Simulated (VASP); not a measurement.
# GW-BSE spectrum of GaSe, part 4 of 4

What does the electron-hole attraction do to the spectrum of GaSe? The cell has space group P6_3/mmc. The start is a cell from a database of measured crystal structures.

VASP 6.6.1, plane waves and PAW; the level of theory is named at each step.

So far, quasiparticle gap on the mesh (eV): step 5 (G0W0) 1.80.

The database entry behind the starting cell differs from later determinations by our own check (a about 0.4 % short), so it need not match the best structure at ambient conditions.

### Step 6. BSE, Tamm-Dancoff (continued)

Level of this step: BSE on G0W0 on LDA; plane waves and PAW (Se_GW, Ga_d_GW) (VASP).

Some of the lowest 40 states alone, with states under 2.5 meV apart joined, scaled to the strongest line shown. Lines of the exciton spectrum (strongest = 100):

| position (eV) | lines merged | oscillator strength |
| --- | --- | --- |
| 1.697 | 1 | 100 |
| 2.606 | 1 | 0.0 |
| 2.783 | 1 | 0.0 |
| 2.938 | 1 | 0.0 |
| 2.946 | 2 | 76 |
| 3.087 | 2 | 0.0 |
| 3.169 | 2 | 22 |
| 3.183 | 3 | 0.0 |
| 3.196 | 1 | 0.0 |
| 3.237 | 2 | 0.0 |
| 3.261 | 3 | 0.1 |
| 3.312 | 1 | 0.0 |
| 3.318 | 2 | 0.0 |
| 3.324 | 3 | 1.6 |
| 3.349 | 2 | 0.0 |
| 3.363 | 1 | 19 |
| 3.388 | 2 | 0.0 |
| 3.406 | 1 | 0.0 |
| 3.432 | 1 | 0.0 |

The lowest excitation lies at 1.697 eV, -186 meV against the direct gap of these orbitals, a distance that this coarse mesh makes far too large. Peak heights aren't converged with the mesh, least of all at the onset.

### Step 7. Triplet excitons

This step: BSE on G0W0 on LDA, triplet excitons; plane waves and PAW (Se_GW, Ga_d_GW) (VASP 6.6.1).

Without the local-field term (LHARTREE = .FALSE.), which is the exchange between electron and hole, the same equation gives the triplet excitons, which light can't excite.

File INCAR:

```
SYSTEM = GaSe
PREC = Accurate
ENCUT = 430
ISMEAR = 0
SIGMA = 0.01
LREAL = .FALSE.
GGA = CA
NBANDS = 440
ALGO = BSE
NBANDSO = 5
NBANDSV = 4
OMEGAMAX = 25
NEDOS = 1000
CSHIFT = 0.1
PRECFOCK = Fast
LWAVE = .FALSE.
LCHARG = .FALSE.
ENCUTGW = 100
ANTIRES = 0
LHARTREE = .FALSE.
```

File POSCAR:

```
GaSe
1.0
    3.7420000000      0.0000000000      0.0000000000
   -1.8710000000      3.2406670610      0.0000000000
    0.0000000000      0.0000000000     15.9190000000
Se Ga
4 4
Direct
    0.3333333333      0.6666666667      0.6016536706
    0.6666666667      0.3333333333      0.1016536706
    0.3333333333      0.6666666667      0.8983463294
    0.6666666667      0.3333333333      0.3983463294
    0.3333333333      0.6666666667      0.1742655395
    0.6666666667      0.3333333333      0.6742655395
    0.3333333333      0.6666666667      0.3257344605
    0.6666666667      0.3333333333      0.8257344605
```

File KPOINTS:

```
Automatic mesh
0
Gamma
6 6 1
0 0 0
```

The projector-augmented-wave data sets are Se_GW and Ga_d_GW (LDA family, release 64).

Command:

```
$ mpirun -np 8 vasp_std
```

The log of the run:

```text
[banner, memory and clock lines left out]
 LDA part: xc-table for (Slater(with rela. corr.)+CA(PZ))
 , standard interpolation
 found WAVECAR, reading the header
 POSCAR, INCAR and KPOINTS ok, starting setup
 FFT: planning ... GRIDC
 FFT: planning ... GRID_SOFT
 FFT: planning ... GRID
 reading WAVECAR
 the WAVECAR file was read successfully
 initial charge from wavefunction
 available memory per node:     89.54 GB, setting MAXMEM to     91689

 Doing            0  frequencies on each core in blocks of            0
 Found all WFULLXXXX.tmp files
 reading now WFULL0001.tmp
 reading now WFULL0002.tmp
 reading now WFULL0003.tmp
 reading now WFULL0004.tmp
 reading now WFULL0005.tmp
 reading now WFULL0006.tmp
 reading now WFULL0007.tmp
 parallelization over k-points
 Using distributed matrix
 Using distributed eigensolver
 allocating two-electron 4 orbital integral table    5    4    5    4
 BSE setting up matrix
 available memory per node:     89.75 GB, setting MAXMEM to     91900
 Calculate matrix elements of the BSE Hamiltonian:
 Workload is divided into blocks of two-electron 4 orbital integrals computed in
  parallel.
 Each block/integral has dimensions  of (   5,   4,   5,   4) orbitals
 Total number of blocks/integrals:                  666
 Number of spins:                                     1
 Number of kpoints:                                  36
 Spin channel:                                        1
  Number of blocks of unoccupied bands:               1
  Number of blocks of occupied bands:                 1
 Number of rows/columns of blocks:                   36

                                                        Time (sec)
               Integrals                 Ranks       Real         CPU
  [         1 -        288/       666]     8         0.85        0.00
  [       289 -        576/       666]     8         1.78        0.00
  [       577 -        648/       666]     6         2.09        0.00
  [       649 -        666/       666]     6         2.24        0.00

[... 7 parts as in an earlier step ...]
```

It took 6.8 s on 8 MPI ranks of Intel Xeon Platinum 8375C at 2.90GHz (Ice Lake), shared host; peak memory 3.4 GiB.

From OUTCAR (step 7):

```text
   NELECT =      76.0000    total number of electrons

 E-fermi :   3.9889

[... 9 parts as in an earlier step ...]

[... 1 further part left out ...]
```

This step gave:

- lowest excitation: 1.673 eV

The lowest excitation lies at 1.673 eV, -24 meV against the Tamm-Dancoff singlet.

### Step 8. Summary

This step: BSE on G0W0 on LDA; plane waves and PAW (VASP 6.6.1).

This step runs nothing: it gathers the runs above.

Cost is wall time times ranks on a shared host, for this step alone, without the steps before it. Excitations by level:

```
            level  first excitation (eV)  cost (core minutes)
BSE, Tamm-Dancoff                  1.697                 1.12
 triplet excitons                  1.673                 0.91
```

### Step 9. Summary of results

```
BSE, Tamm-Dancoff : lowest vertical excitation 1.697 eV; direct gap 1.883 eV
triplet excitons  : lowest vertical excitation 1.673 eV, dark by spin; direct gap 1.883 eV
```

In words: The Bethe-Salpeter equation puts the lowest vertical singlet excitation at 1.697 eV, 0.19 eV below the direct gap of 1.883 eV; the states within 10 meV of it carry 100 % of the strength of the strongest such group among the lowest 40 states. The lowest triplet lies 24 meV below the lowest singlet. The binding energy was not obtained: in a well-screened crystal the exciton spreads over many cells, and on this mesh its distance from the gap is set by the mesh and is far too large. On such a mesh the heights of single peaks aren't converged either. Bands, response cutoff and mesh of the GW step weren't tested in this session. Only vertical pairs enter; the least gap on the mesh is indirect, 1.801 eV, and its phonon-assisted absorption is absent. Only the bands set by NBANDSO and NBANDSV form pairs, and any pair above OMEGAMAX = 25 eV is dropped, so the spectrum is that of this window; the window can cut degenerate bands, and the ratio of directions in the curves is that of the window, not of the crystal. Spin-orbit coupling is left out; with Se and Ga in the cell it can split or shift band edges, by an amount that depends on which atoms form them and isn't tested here. Not tabulated here, as repeats of values shown or as unfit to read for their mesh, reference level or band range: gaps (relaxation); eps2 curves (empty bands); eps1 curves and static values (BSE, empty bands); exciton binding energies (BSE, triplet excitons).

[Lines on the potential files, build, host, timing and source positions are cut from VASP's logs without a mark.]

[Logs are printed without paths, hosts, clocks, repeated set-up lines and the standing remarks that a program may print on its own settings, such as how far it seeks lower states.]

[Hosts, paths, dates, database ids (printed as entryN), source tags and the programs' standing remarks are cut or masked in the printed files.]

[Pressures printed for these runs are not shown converged in the cutoff: they can be off by several GPa and have the wrong sign.]

[In band tables of VASP the shares of atoms and orbitals are scaled to a sum of 1 inside the atoms' spheres.]
